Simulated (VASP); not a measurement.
# AgB2 (P6/mmm) in VASP: further runs

One crystal, AgB2, is run at these levels: r2SCAN; tasks: single point.

Everything below comes from runs of VASP 6.6.1. Logs are shortened: lines on timing, memory, paths and dates and some standing lists are left out, and cuts for length are marked.

**1. The crystal as given**

It takes space group P6/mmm (No. 191, hexagonal). The conventional cell has a = 3.000 Å, b = 3.000 Å, c = 3.240 Å, α = 90.00°, β = 90.00°, γ = 120.00°. Around Ag (site symmetry 6/mmm) lie 12 B at 2.37 Å. B (site symmetry -6m2) has 3 B at 1.73 Å as nearest neighbours.

**2. Single point, r2SCAN**

File INCAR:

```
SYSTEM = AgB2
PREC = Accurate
ENCUT = 340
EDIFF = 1E-6
ISMEAR = 0
SIGMA = 0.05
LREAL = .False.
LASPH = .True.
NELM = 100
ALGO = Normal
ISIF = 2
LWAVE = .False.
LCHARG = .False.
METAGGA = R2SCAN
LMIXTAU = .True.
ADDGRID = .False.
```

File KPOINTS:

```
regular mesh
0
Gamma
  4 4 3
  0 0 0
```

File POSCAR:

```
AgB2
1.0
    3.0000000000      0.0000000000      0.0000000000
   -1.5000000000      2.5980762114      0.0000000000
    0.0000000000      0.0000000000      3.2400000000
Ag B
1 2
Direct
    0.0000000000      0.0000000000      0.0000000000
    0.6666666667      0.3333333333      0.5000000000
    0.3333333333      0.6666666667      0.5000000000
```

Potentials or basis: VASP PAW PBE potentials, release 64 (Ag, B).

Command:

```console
$ cat potpaw_PBE.64/Ag/POTCAR potpaw_PBE.64/B/POTCAR > POTCAR
$ mpirun -np 1 vasp_std > vasp.out
```

OUTCAR:

```text
SYSTEM = AgB2
   PREC = Accurate
   ENCUT = 340
   EDIFF = 1E-6
   ISMEAR = 0
   LREAL = .False.
   LASPH = .True.
   NELM = 100
   ISIF = 2
   METAGGA = R2SCAN

 Found      8 irreducible k-points:

 Following reciprocal coordinates:
            Coordinates               Weight
  0.000000  0.000000  0.000000      1.000000
  0.250000 -0.000000  0.000000      6.000000
  0.500000 -0.000000  0.000000      3.000000
  0.250000  0.250000  0.000000      6.000000
  0.000000  0.000000  0.333333      2.000000
  0.250000 -0.000000  0.333333     12.000000
   k-points           NKPTS =      8   k-points in BZ     NKDIM =      8   number of bands    NBANDS=     12
   number of dos      NEDOS =    301   number of ions     NIONS =      3
   total plane-waves  NPLWV =   6480
   dimension x,y,z NGX =    18 NGY =   18 NGZ =   20
   dimension x,y,z NGXF=    36 NGYF=   36 NGZF=   40
   ions per type =               1   2
   NGX,Y,Z   is equivalent  to a cutoff of   9.97,  9.97, 10.26 a.u.
   NGXF,Y,Z  is equivalent  to a cutoff of  19.95, 19.95, 20.52 a.u.
 SYSTEM =  AgB2
   PREC   = accura    normal or accurate (medium, high low for compatibility)
   ISTART =      0    job   : 0-new  1-cont  2-samecut
   ICHARG =      2    charge: 1-file 2-atom 10-const
   ISPIN  =      1    spin polarized calculation?
   LNONCOLLINEAR =      F non collinear calculations
   LSORBIT =      F    spin-orbit coupling
   LASPH  =      T    aspherical Exc in radial PAW
   ENCUT  =  340.0 eV  24.99 Ry    5.00 a.u.   4.51  4.51  4.87*2*pi/ulx,y,z
   NELM   =    100;   NELMIN=  2; NELMDL= -5     # of ELM steps
   EDIFF  = 0.1E-05   stopping-criterion for ELM
   LREAL  =      F    real-space projection
   EDIFFG = 0.1E-04   stopping-criterion for IOM
   NSW    =      0    number of steps for IOM
   IBRION =     -1    ionic relax: 0-MD 1-quasi-New 2-CG
   NFREE  =      0    steps in history (QN), initial steepest desc. (CG)
   ISIF   =      2    stress and relaxation
   ISYM   =      2    0-nonsym 1-usesym 2-fastsym
   POTIM  = 0.5000    time-step for ionic-motion
   TEBEG  =    0.0;   TEEND  =   0.0 temperature during run
   PSTRESS=    0.0 pullay stress
   NELECT =      17.0000    total number of electrons
   NUPDOWN=      -1.0000    fix difference up-down
   EMIN   =  10.00;   EMAX   =-10.00  energy-range for DOS
   EFERMI =   0.00;   METHOD = LEGACY
   ISMEAR =     0;   SIGMA  =   0.05  broadening in eV -4-tet -1-fermi 0-gaus
   EFERMI_NEDOS =   21; number of points for ismear=-14 and -15
   IALGO  =     38    algorithm
   IMIX   =      4    mixing-type and parameters
     AMIX     =   0.40;   BMIX     =  1.00
     AMIX_MAG =   1.60;   BMIX_MAG =  1.00
  volume/ion in A,a.u.               =       8.42        56.81
  Fermi-wavevector in a.u.,A,eV,Ry     =   1.434779  2.711340 28.008838  2.058591
  Thomas-Fermi vector in A             =   2.554150
   LORBIT       =      0    0 simple, 1 ext, 2 COOP (PROOUT), +10 PAW based schemes
   METAGGA = R2SCAN    functional components
   LHFCALC =     F    Hartree Fock is set to
   AEXX    =    0.0000 exact exchange contribution
   IVDW    =     0    specifies the selected vdW correction
   LEPSILON=     F    determine dielectric tensor
   LRPA    =     F    only Hartree local field effects (RPA)
 non-spin polarized calculation
 Gauss-broadening in eV      SIGMA  =   0.05
  energy-cutoff  :      340.00
  volume of cell :       25.25
 maximum number of plane-waves:       364
   NGX =  9   NGY =  9   NGZ =  9

 number of electron      16.9999982 magnetization

 Free energy of the ion-electron system (eV)
  ---------------------------------------------------
  ext. energy  EPLUGINS =         0.00000000
  ---------------------------------------------------
  free energy    TOTEN  =       -32.99872681 eV

  energy without entropy =      -32.99144777  energy(sigma->0) =      -32.99508729

 E-fermi :  10.4553     XC(G=0): -14.2715

 val. band max:       10.4347000107   @ k =   0.2500  -0.0000   0.3333
 cond. band min:      10.5083059326   @ k =   0.5000  -0.0000   0.3333
 fundamental gap:      0.0736059219
 Fermi energy:        10.4553318844

 k-point     1 :       0.0000    0.0000    0.0000
  band No.  band energies     occupation
      1      -4.5305      2.00000
      2       3.4005      2.00000
      3       3.8285      2.00000
      4       3.8285      2.00000
      5       5.4719      2.00000
      6       5.4719      2.00000
      7       7.2863      2.00000
      8      11.7066      0.00000
      9      11.7066      0.00000
     10      16.4946      0.00000
     11      16.4946      0.00000
     12      16.7889      0.00000

 k-point     2 :       0.2500   -0.0000    0.0000
  band No.  band energies     occupation
      1      -3.2998      2.00000
      2       2.8260      2.00000
      3       3.7218      2.00000
      4       3.8355      2.00000
      5       4.5975      2.00000
      6       5.3117      2.00000
      7       8.3455      2.00000
      8       9.1342      2.00000
      9      10.3693      1.98499
     10      16.5187      0.00000
     11      17.9048      0.00000
     12      18.2462      0.00000

 k-point     3 :       0.5000   -0.0000    0.0000
  band No.  band energies     occupation
      1      -0.4017      2.00000
      2       0.1934      2.00000
      3       3.1039      2.00000
      4       3.3431      2.00000
      5       5.1568      2.00000
      6       5.9957      2.00000
      7       7.0440      2.00000
      8       7.2381      2.00000
      9      13.8153      0.00000
     10      15.2250      0.00000
     11      17.3722      0.00000
     12      17.3937      0.00000

 k-point     4 :       0.2500    0.2500    0.0000
  band No.  band energies     occupation
      1      -1.0612      2.00000
      2       1.7057      2.00000
      3       2.8669      2.00000
      4       3.4781      2.00000
      5       4.5860      2.00000
      6       5.4655      2.00000
      7       6.6747      2.00000
      8       7.1793      2.00000
      9      13.7411      0.00000
     10      16.1989      0.00000
     11      18.0070      0.00000
     12      20.4417      0.00000

 k-point     5 :       0.0000    0.0000    0.3333
  band No.  band energies     occupation
      1      -3.1939      2.00000
      2       1.7965      2.00000
      3       4.2913      2.00000
      4       4.2914      2.00000
      5       4.8655      2.00000
      6       4.8655      2.00000
      7       5.8107      2.00000
      8      10.6642      0.00000
      9      10.6642      0.00000
     10      18.0685      0.00000
     11      18.9943      0.00000
     12      18.9943      0.00000

 k-point     6 :       0.2500   -0.0000    0.3333
  band No.  band energies     occupation
      1      -2.2992      2.00000
      2       2.3670      2.00000
      3       3.6856      2.00000
      4       4.0028      2.00000
      5       4.0725      2.00000
      6       5.1503      2.00000
      7       6.5716      2.00000
      8       9.3855      2.00000
      9      10.4347      1.44048
     10      16.3290      0.00000
     11      17.8565      0.00000
     12      21.7720      0.00000

 [... further k-points ...]
[... 5 lines left out ...]
  --------------------------------------------------------------------------------------
  -------------------------------------------------------------------------------------
  Total        5.9918969      5.9918969     13.2763540      0.0000000     -0.0000000      0.0000000
  in kB      380.1515474    380.1515475    842.3086401      0.0000000     -0.0000000      0.0000000
  external PRESSURE =     534.2039117 kB  Pullay stress =       0.0000000 kB

 VOLUME and BASIS-vectors are now :
 -----------------------------------------------------------------------------
  energy-cutoff  :      340.00
  volume of cell :       25.25
      direct lattice vectors                 reciprocal lattice vectors
     3.000000000  0.000000000  0.000000000     0.333333333  0.192450090  0.000000000
    -1.500000000  2.598076211  0.000000000     0.000000000  0.384900179  0.000000000
     0.000000000  0.000000000  3.240000000     0.000000000  0.000000000  0.308641975

 POSITION                                       TOTAL-FORCE (eV/Angst)
 -----------------------------------------------------------------------------------
      0.00000      0.00000      0.00000         0.000000      0.000000      0.000000
      1.50000      0.86603      1.62000         0.000000      0.000000      0.000000
     -0.00000      1.73205      1.62000        -0.000000     -0.000000      0.000000
 -----------------------------------------------------------------------------------
    total drift:                               -0.000000      0.000000     -0.000000

  FREE ENERGIE OF THE ION-ELECTRON SYSTEM (eV)
  ---------------------------------------------------
  free  energy   TOTEN  =       -32.9987268110 eV

  energy  without entropy=      -32.9914477664  energy(sigma->0) =      -32.99508729
```

Run time: 7.4 s. Hardware: 1 thread of Intel Xeon 6975P-C (Granite Rapids), shared host; peak memory 0.12 GiB.

The run converged, but some of its settings lie outside the range that counts as converged, so its numbers aren't taken as properties of the crystal.

What came out:

- Free energy: -32.9987 eV
- Band gap on the k mesh: none (metal or under the smearing width)

Caveat: the k mesh is coarse (spacing up to 0.65 Å⁻¹), so the values aren't converged; the cutoff is under 1.25 times the usual one of these potentials, so pressure, stress and relaxed cells hold a basis-set (Pulay) error; the pressure on the cell as given is tens of GPa; the PAW data sets were made with another functional, which shifts forces and pressure a little.

**3. Single point, r2SCAN**

INCAR is that of step 2.

KPOINTS is that of step 2.

File POSCAR:

```
AgB2
1.0
    3.0000000000      0.0000000000      0.0000000000
   -1.5000000000      2.5980762114      0.0000000000
    0.0000000000      0.0000000000      3.2400000000
Ag B
1 2
Direct
    0.0172000000      0.0014340000     -0.0107780000
    0.6537670000      0.3220700000      0.4709270000
    0.3421410000      0.7037590000      0.5156140000
```

Potentials or basis: VASP PAW PBE potentials, release 64 (Ag, B).

Command:

```console
$ cat potpaw_PBE.64/Ag/POTCAR potpaw_PBE.64/B/POTCAR > POTCAR
$ mpirun -np 1 vasp_std > vasp.out
```

OUTCAR:

```text
SYSTEM = AgB2
   PREC = Accurate
   ENCUT = 340
   EDIFF = 1E-6
   ISMEAR = 0
   LREAL = .False.
   LASPH = .True.
   NELM = 100
   ISIF = 2
   METAGGA = R2SCAN

 Found     26 irreducible k-points:

 Following reciprocal coordinates:
            Coordinates               Weight
  0.000000  0.000000  0.000000      1.000000
  0.250000 -0.000000  0.000000      2.000000
  0.000000  0.250000  0.000000      2.000000
 -0.250000  0.250000  0.000000      2.000000
  0.500000 -0.000000  0.000000      1.000000
  0.000000  0.500000  0.000000      1.000000
   k-points           NKPTS =     26   k-points in BZ     NKDIM =     26   number of bands    NBANDS=     12
[... 163 lines left out ...]
 [... further k-points ...]
[... 5 lines left out ...]
  --------------------------------------------------------------------------------------
  -------------------------------------------------------------------------------------
  Total        5.9367190      8.0355172     12.9822549     -0.0071153      0.1731109      0.0465271
  in kB      376.6508233    509.8075543    823.6497345     -0.4514259     10.9828935      2.9518795
  external PRESSURE =     570.0360374 kB  Pullay stress =       0.0000000 kB

 VOLUME and BASIS-vectors are now :
 -----------------------------------------------------------------------------
  energy-cutoff  :      340.00
  volume of cell :       25.25
      direct lattice vectors                 reciprocal lattice vectors
     3.000000000  0.000000000  0.000000000     0.333333333  0.192450090  0.000000000
    -1.500000000  2.598076211  0.000000000     0.000000000  0.384900179  0.000000000
     0.000000000  0.000000000  3.240000000     0.000000000  0.000000000  0.308641975

 POSITION                                       TOTAL-FORCE (eV/Angst)
 -----------------------------------------------------------------------------------
      0.04945      0.00373      3.20508        -0.202137      0.044815      0.227159
      1.47820      0.83676      1.52580         0.277990      1.365227      0.881296
     -0.02922      1.82842      1.67059        -0.075853     -1.410042     -1.108455
 -----------------------------------------------------------------------------------
    total drift:                                0.000013     -0.000124     -0.000092

  FREE ENERGIE OF THE ION-ELECTRON SYSTEM (eV)
  ---------------------------------------------------
  free  energy   TOTEN  =       -32.8854672579 eV

  energy  without entropy=      -32.8797460201  energy(sigma->0) =      -32.88260664
```

OSZICAR:

```text
N       E                     dE             d eps       ncg     rms          rms(c)
DAV:   1     0.261883035920E+02    0.26188E+02   -0.65616E+03   688   0.949E+02
DAV:   2    -0.390383660750E+02   -0.65227E+02   -0.60543E+02   712   0.219E+02
DAV:   3    -0.404785243184E+02   -0.14402E+01   -0.13850E+01   756   0.332E+01
DAV:   4    -0.404854492437E+02   -0.69249E-02   -0.69165E-02   708   0.240E+00
DAV:   5    -0.404855140531E+02   -0.64809E-04   -0.64807E-04   764   0.220E-01    0.197E+01
DAV:   6    -0.331305805715E+02    0.73549E+01   -0.18845E+01   684   0.706E+01    0.195E+01
DAV:   7    -0.329511146042E+02    0.17947E+00   -0.20505E+00   664   0.220E+01    0.930E+00
DAV:   8    -0.328778230951E+02    0.73292E-01   -0.24173E-01   740   0.619E+00    0.162E+00
DAV:   9    -0.328749790242E+02    0.28441E-02   -0.30538E-02   672   0.265E+00    0.228E-01
DAV:  10    -0.328802625258E+02   -0.52835E-02   -0.25764E-02   652   0.189E+00    0.384E-01
DAV:  11    -0.328818064570E+02   -0.15439E-02   -0.16044E-03   712   0.468E-01    0.151E-01
DAV:  12    -0.328854373526E+02   -0.36309E-02   -0.32817E-03   648   0.671E-01    0.521E-02
DAV:  13    -0.328854592667E+02   -0.21914E-04   -0.80122E-05   748   0.972E-02    0.139E-02
DAV:  14    -0.328854537130E+02    0.55537E-05   -0.34703E-05   712   0.721E-02    0.123E-02
DAV:  15    -0.328854668100E+02   -0.13097E-04   -0.79380E-06   696   0.351E-02    0.471E-03
DAV:  16    -0.328854672579E+02   -0.44787E-06   -0.10799E-06   352   0.150E-02
   1 F= -.32885467E+02 E0= -.32882607E+02  d E =-.572124E-02
```

stdout:

```text
POSCAR found type information on POSCAR AgB
 POSCAR found :  2 types and       3 ions
 scaLAPACK will be used
 -----------------------------------------------------------------------------
|                                                                             |
|                                                                             |
|     You enforced a specific xc type in the INCAR file but a different       |
|     I HOPE YOU KNOW WHAT YOU ARE DOING!                                     |
|                                                                             |
 -----------------------------------------------------------------------------

 LDA part: xc-table for (None), standard interpolation
 POSCAR, INCAR and KPOINTS ok, starting setup
 FFT: planning ... GRIDC
 FFT: planning ... GRID_SOFT
 FFT: planning ... GRID
 WAVECAR not read
 entering main loop
```

Run time: 11 s. Hardware: 1 thread of Intel Xeon 6975P-C (Granite Rapids), shared host; peak memory 0.12 GiB.

The run converged, but some of its settings lie outside the range that counts as converged, so its numbers aren't taken as properties of the crystal.

Results:

```yaml
Free_energy: -32.8855 eV
Largest_force: 1.795 eV/Å
Band_gap_on_the_k_mesh: none (metal or under the smearing width)
```

Caveat: the k mesh is coarse (spacing up to 0.65 Å⁻¹), so the values aren't converged; the cutoff is under 1.25 times the usual one of these potentials, so pressure, stress and relaxed cells hold a basis-set (Pulay) error; the PAW data sets were made with another functional, which shifts forces and pressure a little.

(Part 1 of 3 ends here.)
